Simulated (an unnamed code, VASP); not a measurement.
# Cross-check of AlPt3C between VASP and the unnamed code

One calculation is typed for both programs; each brings its own data sets. How far apart do they land? The cell is taken from a series of runs on this material, whose earlier steps may have relaxed, scaled, displaced or heated it; both programs get it as it stands.

Method: plane waves, with VASP 6.6.1 beside it; PBEsol, in the unnamed code.

## 1. The structure

It takes space group Cmme (No. 67, orthorhombic). The conventional cell has a = 8.266 Å, b = 8.266 Å, c = 4.133 Å, α = 90.00°, β = 90.00°, γ = 90.00°. Nearest to Al lie 12 Pt at 2.89 to 2.95 Å. Nearest to Pt lie 2 C at 2.07 Å and 8 Pt at 2.89 to 2.95 Å and 4 Al at 2.92 Å. Nearest to Pt lie 2 C at 2.07 Å and 4 Al at 2.92 Å and 8 Pt at 2.92 Å. Nearest to Pt lie 2 C at 2.07 Å and 8 Pt at 2.89 to 2.95 Å and 4 Al at 2.89 to 2.95 Å. C has 6 Pt at 2.07 Å nearest. Farther neighbours are not listed.

## 2. VASP: single point, PBEsol, pair 1

With cell and atoms fixed, the geometry can't cause a difference; cores, projectors, grids and the points listed under the comparison can.

Lines of VASP's logs that name or quote its potential files are left out.

Input file INCAR:

```
SYSTEM = AlPt3C
PREC = Accurate
ENCUT = 600
EDIFF = 1E-06
NELM = 120
ISMEAR = 1
SIGMA = 0.2
LREAL = .FALSE.
ALGO = Normal
GGA = PS
NBANDS = 47
LASPH = .TRUE.
LORBIT = 11
LWAVE = .FALSE.
LCHARG = .FALSE.
ISIF = 2
GGA_COMPAT = .FALSE.
KPAR = 2
```

Input file POSCAR:

```
AlPt3C
1.0
   -4.1327502067      0.0000000000      0.0000000000
    0.0000000000     -4.1327502067     -4.1327502067
    0.0000000000     -4.1327502067      4.1327502067
Al Pt C
2 6 2
Direct
    0.0000000000      0.0000000000      0.0000000000
    0.0000000000      0.5000000000      0.5000000000
    0.0000000000      0.0000000000      0.5000000000
    0.0000000000      0.5000000000      0.0000000000
    0.5000000000      0.2500000000      0.7500000000
    0.5000000000      0.7500000000      0.2500000000
    0.5096787848      0.2500000000      0.2500000000
    0.4903212152      0.7500000000      0.7500000000
    0.5000000000      0.0000000000      0.5000000000
    0.5000000000      0.5000000000      0.0000000000
```

Input file KPOINTS:

```
Automatic mesh
0
Gamma
10 6 6
0 0 0
```

The projector-augmented-wave data sets are Al, Pt and C (PBE family, release 64).

On the command line:

```
mpirun -np 2 vasp_std
```

Numbers of over 12 decimals in the logs are rounded to 6 here.

The log of the run:

```text
[banner, memory and clock lines left out]
running    2 mpi-ranks, on    1 nodes
 distrk:  each k-point on    1 cores,    2 groups
 distr:  one band on    1 cores,    1 groups

 POSCAR found type information on POSCAR AlPtC
 POSCAR found :  3 types and      10 ions
|                                                                             |
|               ----> ADVICE to this user running VASP <----                  |
|                                                                             |
|     You enforced a specific xc type in the INCAR file but a different       |
|     [... a line on the potential file left out ...]
|     I HOPE YOU KNOW WHAT YOU ARE DOING!                                     |
|                                                                             |

 LDA part: xc-table for (Slater+PW92), standard interpolation
 POSCAR, INCAR and KPOINTS ok, starting setup
 FFT: planning ... GRIDC
 FFT: planning ... GRID_SOFT
 FFT: planning ... GRID
 WAVECAR not read
 entering main loop
       N       E                     dE             d eps       ncg     rms          rms(c)
DAV:   1     0.461560935405E+03    0.46156E+03   -0.39188E+04  7332   0.165E+03
DAV:   2    -0.428826916153E+02   -0.50444E+03   -0.47919E+03  7940   0.330E+02
DAV:   3    -0.715028672440E+02   -0.28620E+02   -0.27602E+02  9165   0.695E+01
DAV:   4    -0.721797736587E+02   -0.67691E+00   -0.67407E+00  8228   0.114E+01
DAV:   5    -0.721946735173E+02   -0.14900E-01   -0.14892E-01  8811   0.161E+00    0.442E+01
DAV:   6    -0.678770761357E+02    0.43176E+01   -0.24496E+01  8755   0.228E+01    0.200E+01
DAV:   7    -0.674981921599E+02    0.37888E+00   -0.22869E+00  8187   0.722E+00    0.117E+01
DAV:   8    -0.674171667265E+02    0.81025E-01   -0.30741E-01  8244   0.257E+00    0.864E-01
DAV:   9    -0.674002731942E+02    0.16894E-01   -0.59463E-02  8374   0.136E+00    0.375E-01
DAV:  10    -0.673997937492E+02    0.47945E-03   -0.11677E-02  8601   0.648E-01    0.227E-01
DAV:  11    -0.673994261080E+02    0.36764E-03   -0.10892E-03  8499   0.196E-01    0.625E-02
DAV:  12    -0.673994227499E+02    0.33581E-05   -0.11104E-04  8372   0.528E-02    0.165E-02
DAV:  13    -0.673994221029E+02    0.64706E-06   -0.31238E-06  7267   0.836E-03
   1 F= -.67399422E+02 E0= -.67400559E+02  d E =0.340995E-02
```

Hardware: 2 MPI ranks of AMD EPYC 9R14 (Zen 4), shared host.

From OUTCAR (step 2):

```text
ion  position               nearest neighbor table
   1  0.000  0.000  0.000-   7 2.89   8 2.89   5 2.92   6 2.92   3 2.92   4 2.92   3 2.92   4 2.92
                             5 2.92   6 2.92   7 2.95   8 2.95
   2  0.000  0.500  0.500-   7 2.89   8 2.89   5 2.92   6 2.92   3 2.92   4 2.92   4 2.92   3 2.92
                             5 2.92   6 2.92   7 2.95   8 2.95
   3  0.000  0.000  0.500-   9 2.07   9 2.07   7 2.89   8 2.89   1 2.92   2 2.92   5 2.92   1 2.92
                             2 2.92   5 2.92   6 2.92   6 2.92   8 2.95   7 2.95
   4  0.000  0.500  0.000-  10 2.07  10 2.07   7 2.89   8 2.89   1 2.92   2 2.92   5 2.92   2 2.92
                             1 2.92   5 2.92   6 2.92   6 2.92   8 2.95   7 2.95
   5  0.500  0.250  0.750-   9 2.07  10 2.07   3 2.92   4 2.92   1 2.92   2 2.92   1 2.92   2 2.92
                             3 2.92   4 2.92   7 2.92   8 2.92   7 2.92   8 2.92
   6  0.500  0.750  0.250-   9 2.07  10 2.07   3 2.92   4 2.92   1 2.92   2 2.92   1 2.92   2 2.92
                             3 2.92   4 2.92   7 2.92   8 2.92   8 2.92   7 2.92
   7  0.510  0.250  0.250-   9 2.07  10 2.07   3 2.89   4 2.89   1 2.89   2 2.89   5 2.92   6 2.92
                             5 2.92   6 2.92   1 2.95   2 2.95   3 2.95   4 2.95
   8  0.490  0.750  0.750-   9 2.07  10 2.07   3 2.89   4 2.89   1 2.89   2 2.89   5 2.92   6 2.92
                             6 2.92   5 2.92   3 2.95   4 2.95   1 2.95   2 2.95
   9  0.500  0.000  0.500-   3 2.07   5 2.07   6 2.07   3 2.07   8 2.07   7 2.07
  10  0.500  0.500  0.000-   4 2.07   5 2.07   6 2.07   4 2.07   8 2.07   7 2.07

  LATTYP: Found a simple tetragonal cell.
 ALAT       =     5.8445913922
 C/A-ratio  =     0.7071067812

 Subroutine GETGRP returns: Found  8 space group operations
 (whereof  4 operations were pure point group operations)

The static configuration has the point symmetry C_2h.
 The point group associated with its full space group is D_2h.

 Found     78 irreducible k-points:

   k-points           NKPTS =     78   k-points in BZ     NKDIM =     78   number of bands    NBANDS=     47

   dimension x,y,z NGX =    36 NGY =   48 NGZ =   48
   dimension x,y,z NGXF=    72 NGYF=   96 NGZF=   96

   ENCUT  =  600.0 eV  44.10 Ry    6.64 a.u.   8.25 11.67 11.67*2*pi/ulx,y,z

   NELECT =      74.0000    total number of electrons

 k-points in reciprocal lattice and weights: Automatic mesh
   0.00000000  0.00000000  0.00000000       0.003
   0.10000000  0.00000000  0.00000000       0.006
   0.20000000  0.00000000  0.00000000       0.006
   0.30000000  0.00000000  0.00000000       0.006
   0.40000000  0.00000000  0.00000000       0.006
   0.50000000  0.00000000  0.00000000       0.003
   0.00000000  0.16666667  0.00000000       0.011
   0.10000000  0.16666667  0.00000000       0.022
   0.20000000  0.16666667  0.00000000       0.022
[...]
0.40000000  0.50000000  0.50000000       0.006
   0.50000000  0.50000000  0.50000000       0.003

 average (electrostatic) potential at core
       1 -71.3872       2 -71.3872       3 -64.0858       4 -64.0858       5 -64.0809
       6 -64.0809       7 -64.0917       8 -64.0917       9 -46.4700      10 -46.4700

 E-fermi :  10.3052

 k-point     1 :       0.0000    0.0000    0.0000
  band No.  band energies     occupation
    ...
     34       9.3382      2.00000
     35       9.3447      2.00000
     36       9.3495      2.00000
     37       9.8490      2.00582
     38       9.8491      2.00584
     39      11.2137     -0.00000
     40      11.3974     -0.00000
     41      11.4017     -0.00000
     42      11.4608     -0.00000
     43      12.4095     -0.00000
    ...

 k-point     2 :       0.1000    0.0000    0.0000
  band No.  band energies     occupation
    ...
     34       9.3449      2.00000
     35       9.3953      2.00000
     36       9.4085      2.00000
     37       9.8303      2.00399
     38       9.8306      2.00401
     39      10.8445     -0.00092
     40      11.2168     -0.00000
     41      11.5634     -0.00000
     42      11.5743     -0.00000
     43      13.2262     -0.00000
    ...

 k-point     3 :       0.2000    0.0000    0.0000
  band No.  band energies     occupation
    ...
     34       9.3453      2.00000
     35       9.5540      2.00000
     36       9.5666      2.00000
     37       9.7608      2.00081
     38       9.7609      2.00081
     39      10.6834     -0.02238
     40      11.2080     -0.00000
     41      12.0326     -0.00000
     42      12.0370     -0.00000
     43      13.1552     -0.00000
    ...

  Total        0.0999990      0.2670897      0.0980429      0.0000000      0.0000000      0.0000000
  in kB        1.1349031      3.0312392      1.1127026      0.0000000      0.0000000      0.0000000
  external PRESSURE =       1.7596150 kB  Pullay stress =       0.0000000 kB

  energy-cutoff  :      600.00
  volume of cell :      141.17
      direct lattice vectors                 reciprocal lattice vectors
    -4.132750207  0.000000000  0.000000000    -0.241969621  0.000000000  0.000000000
     0.000000000 -4.132750207 -4.132750207     0.000000000 -0.120984810 -0.120984810
     0.000000000 -4.132750207  4.132750207     0.000000000 -0.120984810  0.120984810

 POSITION                                       TOTAL-FORCE (eV/Angst)
 -----------------------------------------------------------------------------------
      0.00000      0.00000      0.00000         0.000000     -0.000000      0.000000
      0.00000     -4.13275      0.00000         0.000000     -0.000000      0.000000
      0.00000     -2.06638      2.06638         0.000000     -0.000000      0.000000
      0.00000     -2.06638     -2.06638         0.000000     -0.000000      0.000000
     -2.06638     -4.13275      2.06638        -0.000000     -0.000000      0.000000
     -2.06638     -4.13275     -2.06638         0.000000     -0.000000      0.000000
     -2.10638     -2.06638      0.00000        -0.404010      0.000000     -0.000000
     -2.02638     -6.19913      0.00000         0.404010     -0.000000     -0.000000
     -2.06638     -2.06638      2.06638         0.000000     -0.000000      0.000000
     -2.06638     -2.06638     -2.06638         0.000000     -0.000000      0.000000
 -----------------------------------------------------------------------------------
    total drift:                               -0.000000     -0.000000      0.000000

  FREE ENERGIE OF THE ION-ELECTRON SYSTEM (eV)
  ---------------------------------------------------
  free  energy   TOTEN  =       -67.3994221029 eV

  energy  without entropy=      -67.4028320547  energy(sigma->0) =      -67.40055875

 total charge
# of ion       s       p       d       tot
------------------------------------------
    1        0.345   0.281   0.000   0.625
    2        0.345   0.281   0.000   0.625
    3        0.603   0.644   8.231   9.478
    4        0.603   0.644   8.231   9.478
    5        0.602   0.643   8.233   9.478
    6        0.602   0.643   8.233   9.478
    7        0.602   0.644   8.231   9.477
    8        0.602   0.644   8.231   9.477
    9        0.840   1.528   0.000   2.367
   10        0.840   1.528   0.000   2.367
--------------------------------------------------
tot          5.982   7.478  49.391  62.851

[... 3 further parts left out ...]
```

The run ends at a pressure of 0.18 GPa, with forces up to 0.40 eV/Å.

## 3. The unnamed code: single point, PBEsol, pair 1

The unnamed code runs on its PAW soft_1 files.

The same cell, functional, mesh and smearing now go to the unnamed code, which takes its cutoff from its data sets.

Input file input.yaml:

```yaml
crystal:
  lattice:
    - [-4.1327502067, 0.0, 0.0]
    - [0.0, -4.1327502067, -4.1327502067]
    - [0.0, -4.1327502067, 4.1327502067]
  atoms:
    - { symbol: Al, position: [1.0, 1.0, 0.0] }
    - { symbol: Al, position: [1.0, 0.5, 0.5] }
    - { symbol: Pt, position: [0.0, 0.0, 0.5] }
    - { symbol: Pt, position: [0.0, 0.5, 0.0] }
    - { symbol: Pt, position: [0.5, 0.25, 0.75] }
    - { symbol: Pt, position: [0.5, 0.75, 0.25] }
    - { symbol: Pt, position: [0.5096787848, 0.25, 0.25] }
    - { symbol: Pt, position: [0.4903212152, 0.75, 0.75] }
    - { symbol: C, position: [0.5, 0.0, 0.5] }
    - { symbol: C, position: [0.5, 0.5, 0.0] }
kpoints:
  mp_grid: { grid: [10, 6, 6] }
hamiltonian:
  xc: pbesol
  pseudopotentials: { kind: paw, paw: { folder: soft_1 }, xc_functional: pbe }
scf:
  occupations: { method: methfessel_paxton, width: 0.2 }
output:
  forces: true
  stress: true
  eigenvalues: true
```

On the command line:

```
dft run input.yaml --threads 4 --pin off --max-ram 10240MiB --backend cpu --events-out ev --progress --plain --runs-dir out
```

The log of the run:

```text
Engine: dft, x86_64-unknown-linux-gnu
Pseudopotentials: kind: paw
Pseudopotential: Al, paw, valence charge 3, recommended cutoff 420 eV (normal), soft_1/Al.paw
Pseudopotential: Pt, paw, valence charge 18, recommended cutoff 420 eV (normal), soft_1/Pt.paw
Pseudopotential: C, paw, valence charge 4, recommended cutoff 420 eV (normal), soft_1/C.paw
Functional definition: PBEsol
  exchange = pbesol_x
  correlation = pbesol_c
Crystal: 10 atoms, lattice volume = 141.172 Å³
Basis set: ecut = 420 eV, 2729 PW (Γ), exchange–correlation on 60×80×80 points (8 copies of the dense FFT grid, shifted against one another)
Bands: 74, of which v1, the nominal top of the filled ones, is band 61 counted from 1 (60 counted from 0)
Symmetry: 8 space group operations
Space group: Cmme (ITA 67), of the structure as read, at distance tolerance 5.2e-5 Å
k-points: 78 of 360
Non-local potential: Al, projectors of the file, l = 0: 2, l = 1: 2, l = 2: 1
Non-local potential: Pt, projectors of the file, l = 0: 3, l = 1: 2, l = 2: 2, l = 3: 1
Non-local potential: C, projectors of the file, l = 0: 2, l = 1: 2, l = 2: 1
PAW form: soft (Blöchl's): semilocal exchange-correlation on the pseudo side does not see the compensation charge
PAW frozen core: Al, regenerated for the run's functional, and the local potential with it (the file was generated under x = pbe(κ = 0.804, μ = 0.219515), c = pbe(β = 0.066725))
PAW frozen core: Pt, regenerated for the run's functional, and the local potential with it (the file was generated under x = pbe(κ = 0.804, μ = 0.219515), c = pbe(β = 0.066725))
PAW frozen core: C, regenerated for the run's functional, and the local potential with it (the file was generated under x = pbe(κ = 0.804, μ = 0.219515), c = pbe(β = 0.066725))
PAW one-centre angular grid: Al, 110 points (default); XC on 64 Gauss nodes
PAW one-centre angular grid: Pt, 590 points (default); XC on 64 Gauss nodes
PAW one-centre angular grid: C, 110 points (default); XC on 64 Gauss nodes
Initial density: superposition of atomic densities (chi_scale 0.1, normalization cell, long waves kept (reshape's long-wave potential 0.00 eV rms))
Initial wavefunctions: pseudopotential atomic-orbital guess
Functional: x = pbesol(κ = 0.804, μ = 0.123457), c = pbesol(β = 0.046)
SCF iter   1: F=—  HF=-75856.797676 eV  |F-HF|=—  |Δ(HF+E_count)|=         —  Δρ=9.89e-2  dr2=1.57e1  ethr=3.10e-3  ⟨swp⟩=5.0  Hψ=18865  notcnv=0
preconditioner: auto → Kerker (q_TF=auto, 2.663 Å⁻¹)  [metal: Δε(μ)=0.009 eV  Ē_g=7.934 eV  σ=0.200 eV  W_gap=0.04  n_scr=46 (ndim 8)  ℏωp=26.9 eV  f_vac=0.000  D(μ)=7.95/eV (n_scr^D=68)]
SCF iter   2: F=—  HF=-75853.919538 eV  |F-HF|=—  |Δ(HF+E_count)|=    2.88e0  S|Δr|=    0.00e0  Δρ=4.94e-2  dr2=3.91e0  ethr=3.10e-3  ⟨swp⟩=2.0  Hψ=9496  notcnv=0  defer=229
SCF iter   3: F=—  HF=-75852.932736 eV  |F-HF|=—  |Δ(HF+E_count)|=   9.87e-1  S|Δr|=    0.00e0  Δρ=7.58e-3  dr2=7.11e-2  ethr=3.10e-3  ⟨swp⟩=2.0  Hψ=9187  notcnv=0  defer=229
SCF iter   4: F=—  HF=-75852.916430 eV  |F-HF|=—  |Δ(HF+E_count)|=   1.63e-2  S|Δr|=    0.00e0  Δρ=1.35e-3  dr2=2.70e-3  ethr=5.83e-5  ⟨swp⟩=1.5  Hψ=7696  notcnv=0  defer=223
SCF iter   5: F=—  HF=-75852.915837 eV  |F-HF|=—  |Δ(HF+E_count)|=   5.93e-4  S|Δr|=    0.00e0  Δρ=3.48e-4  dr2=2.28e-4  ethr=2.22e-6  ⟨swp⟩=2.0  Hψ=7880  notcnv=0  defer=223
SCF iter   6: F=—  HF=-75852.915740 eV  |F-HF|=—  |Δ(HF+E_count)|=   9.74e-5  S|Δr|=    0.00e0  Δρ=6.67e-5  dr2=7.95e-6  ethr=1.87e-7  ⟨swp⟩=2.0  Hψ=7397  notcnv=0  defer=223
SCF iter   7: F=—  HF=-75852.915679 eV  |F-HF|=—  |Δ(HF+E_count)|=   6.06e-5  S|Δr|=    0.00e0  Δρ=1.35e-5  dr2=2.65e-7  ethr=6.52e-9  ⟨swp⟩=2.0  Hψ=8085  notcnv=0  defer=223
SCF iter   8: F=-75852.915679 eV  HF=-75852.915679 eV  |F-HF|=2.78e-9  |Δ(HF+E_count)|=   4.06e-8  S|Δr|=    0.00e0  Δρ=2.47e-6  dr2=7.49e-9  ethr=8.20e-11  ⟨swp⟩=9.7  Hψ=22177  notcnv=0
SCF 1 converged in 8 iterations: F = -75852.915679 eV  dr2 = 7.49e-9
  greatest PAW one-centre occupation: 1.000 electrons in one spin orbital (limit 2), on the Pt atom at site 3 (counted from 0), in its partial waves of l = 0
SCF converged after 8 iterations
Stability not checked: this state was not tested for a lower state beside it, because cold or Methfessel-Paxton smearing, or corrected tetrahedra, fill the levels in a way that the test cannot read (fill_not_monotonic; see scf.lower_state_search)
Free energy (F): -75852.915679 eV
Harris-Foulkes:  -75852.915679 eV  (|F-HF|=2.78e-9)
Internal energy: -75852.919125 eV  (E = F + TS)
E sigma→0 (E₀):  -75852.916541 eV
Entropy (-TS):   0.003446 eV (0.345 meV/atom)
Fermi energy:    18.350598 eV
--- Per-component energies (eV) ---
  E_band       = -1232.050470
  E_kinetic    = 3808.863309
  E_local      = -12525.574138  (includes V_loc(G=0)·N_el)
  E_nonlocal   = 1309.953408
  E_hartree    = 4958.839976
  E_xc         = -1554.827782
  E_vxc        = -1800.672013  (∫ρ·V_xc dr)
  E_paw        = -57181.169967  (= ΣΔE_a)
  E_vpaw       = -1942.305920  (= ΣTr[D̂ρ^β])
  E_aug_tail   = 0.006468  (compensation charges beyond the density's cutoff)
  E_ewald      = -14670.813065
  E_core_change = 1.802667  (= ΣΔE_core)
  E_smearing   = 0.003446  (= −TS)
  E_closure    = 0.000000  (closes the sum)
  Σ components = -75852.915679   (vs F -75852.915679, Δ=0.00e0)
--- Forces (eV/Å), atoms counted from 1 ---
  atom   1  Al     0.00000000     0.00000000     0.00000000
  atom   2  Al     0.00000000    -0.00000000     0.00000000
  atom   3  Pt     0.00000000     0.00000000     0.00000000
  atom   4  Pt     0.00000000     0.00000000    -0.00000000
  atom   5  Pt     0.00000000     0.00000000     0.00000000
  atom   6  Pt     0.00000000     0.00000000    -0.00000000
  atom   7  Pt    -0.40195146     0.00000000     0.00000000
  atom   8  Pt     0.40195146     0.00000000     0.00000000
  atom   9  C      0.00000000    -0.00000000    -0.00000000
  atom  10  C     -0.00000000    -0.00000000    -0.00000000
  max |Σ_I F_I| component: 5.55e-17 eV/Å
--- Stress (GPa, compression-positive) ---
       -0.102152       0.000000       0.000000
        0.000000       0.100030       0.000000
        0.000000       0.000000      -0.091219
  P = ⅓ Tr σ = -0.0311 GPa (-0.311 kbar)
--- Band table (eV; the first three rows and the last of 78) ---
  k-point 0: bands = [... 57 lower, 17.3836, 17.3900, 17.3946, 17.8889, 17.8889, 19.2653, 19.4387, 19.4429, ... 9 higher]
  k-point 1: bands = [... 57 lower, 17.3078, 17.5220, 17.5508, 17.8989, 18.1083, 19.0950, 19.2453, 19.6685, ... 9 higher]
  k-point 2: bands = [... 57 lower, 17.0739, 17.7958, 17.9145, 17.9669, 18.5135, 18.7876, 18.9308, 20.2897, ... 9 higher]
  k-point 77: bands = [... 57 lower, 16.5914, 17.8741, 17.8872, 17.8940, 17.8966, 19.3321, 19.3630, 20.4421, ... 9 higher]
```

Run time: 6.8 s. Hardware: 4 threads of Intel Xeon Platinum 8488C (Sapphire Rapids), shared host; peak memory 0.96 GiB.

The run ends at a pressure of -0.03 GPa, with forces up to 0.40 eV/Å.

## 4. Differences

Known differences besides the potentials themselves: the data sets hold 122 valence electrons in the unnamed code (on its PAW soft_1 files) and 74 in VASP; the cutoff is 420 eV in the unnamed code and 600 eV in VASP; the unnamed code makes its cores anew for this functional, VASP keeps those of its PBE data sets. Total energies have different zeros and are not compared.

Both answers:

```tsv
quantity	unnamed code	VASP	difference
pressure (GPa)	-0.03	0.18	-0.21
```

Forces (eV/Å; atoms numbered as in POSCAR):

```tsv
atom	unnamed code x, y, z	VASP x, y, z
Al1	0.000, 0.000, 0.000	0.000, 0.000, 0.000
Al2	0.000, 0.000, 0.000	0.000, 0.000, 0.000
Pt3	0.000, 0.000, 0.000	0.000, 0.000, 0.000
Pt4	0.000, 0.000, 0.000	0.000, 0.000, 0.000
Pt5	0.000, 0.000, 0.000	0.000, 0.000, 0.000
Pt6	0.000, 0.000, 0.000	0.000, 0.000, 0.000
Pt7	-0.402, 0.000, 0.000	-0.404, 0.000, 0.000
Pt8	0.402, 0.000, 0.000	0.404, 0.000, 0.000
C9	0.000, 0.000, 0.000	0.000, 0.000, 0.000
C10	0.000, 0.000, 0.000	0.000, 0.000, 0.000
```

The forces differ by 0.5 meV/Å r.m.s., which is 0.5 % of the r.m.s. force of 0.104 eV/Å (both taken over all components).

(Part 1 of 2 ends here.)

[Lines on the potential files, build, host, timing and source positions are cut from VASP's logs without a mark.]

[Logs are printed without paths, hosts, clocks, repeated set-up lines and the standing remarks that a program may print on its own settings, such as how far it seeks lower states.]

[Hosts, paths, dates, database ids (printed as entryN), source tags and the programs' standing remarks are cut or masked in the printed files.]

[VASP runs that did not converge can be left out without a line of their own.]
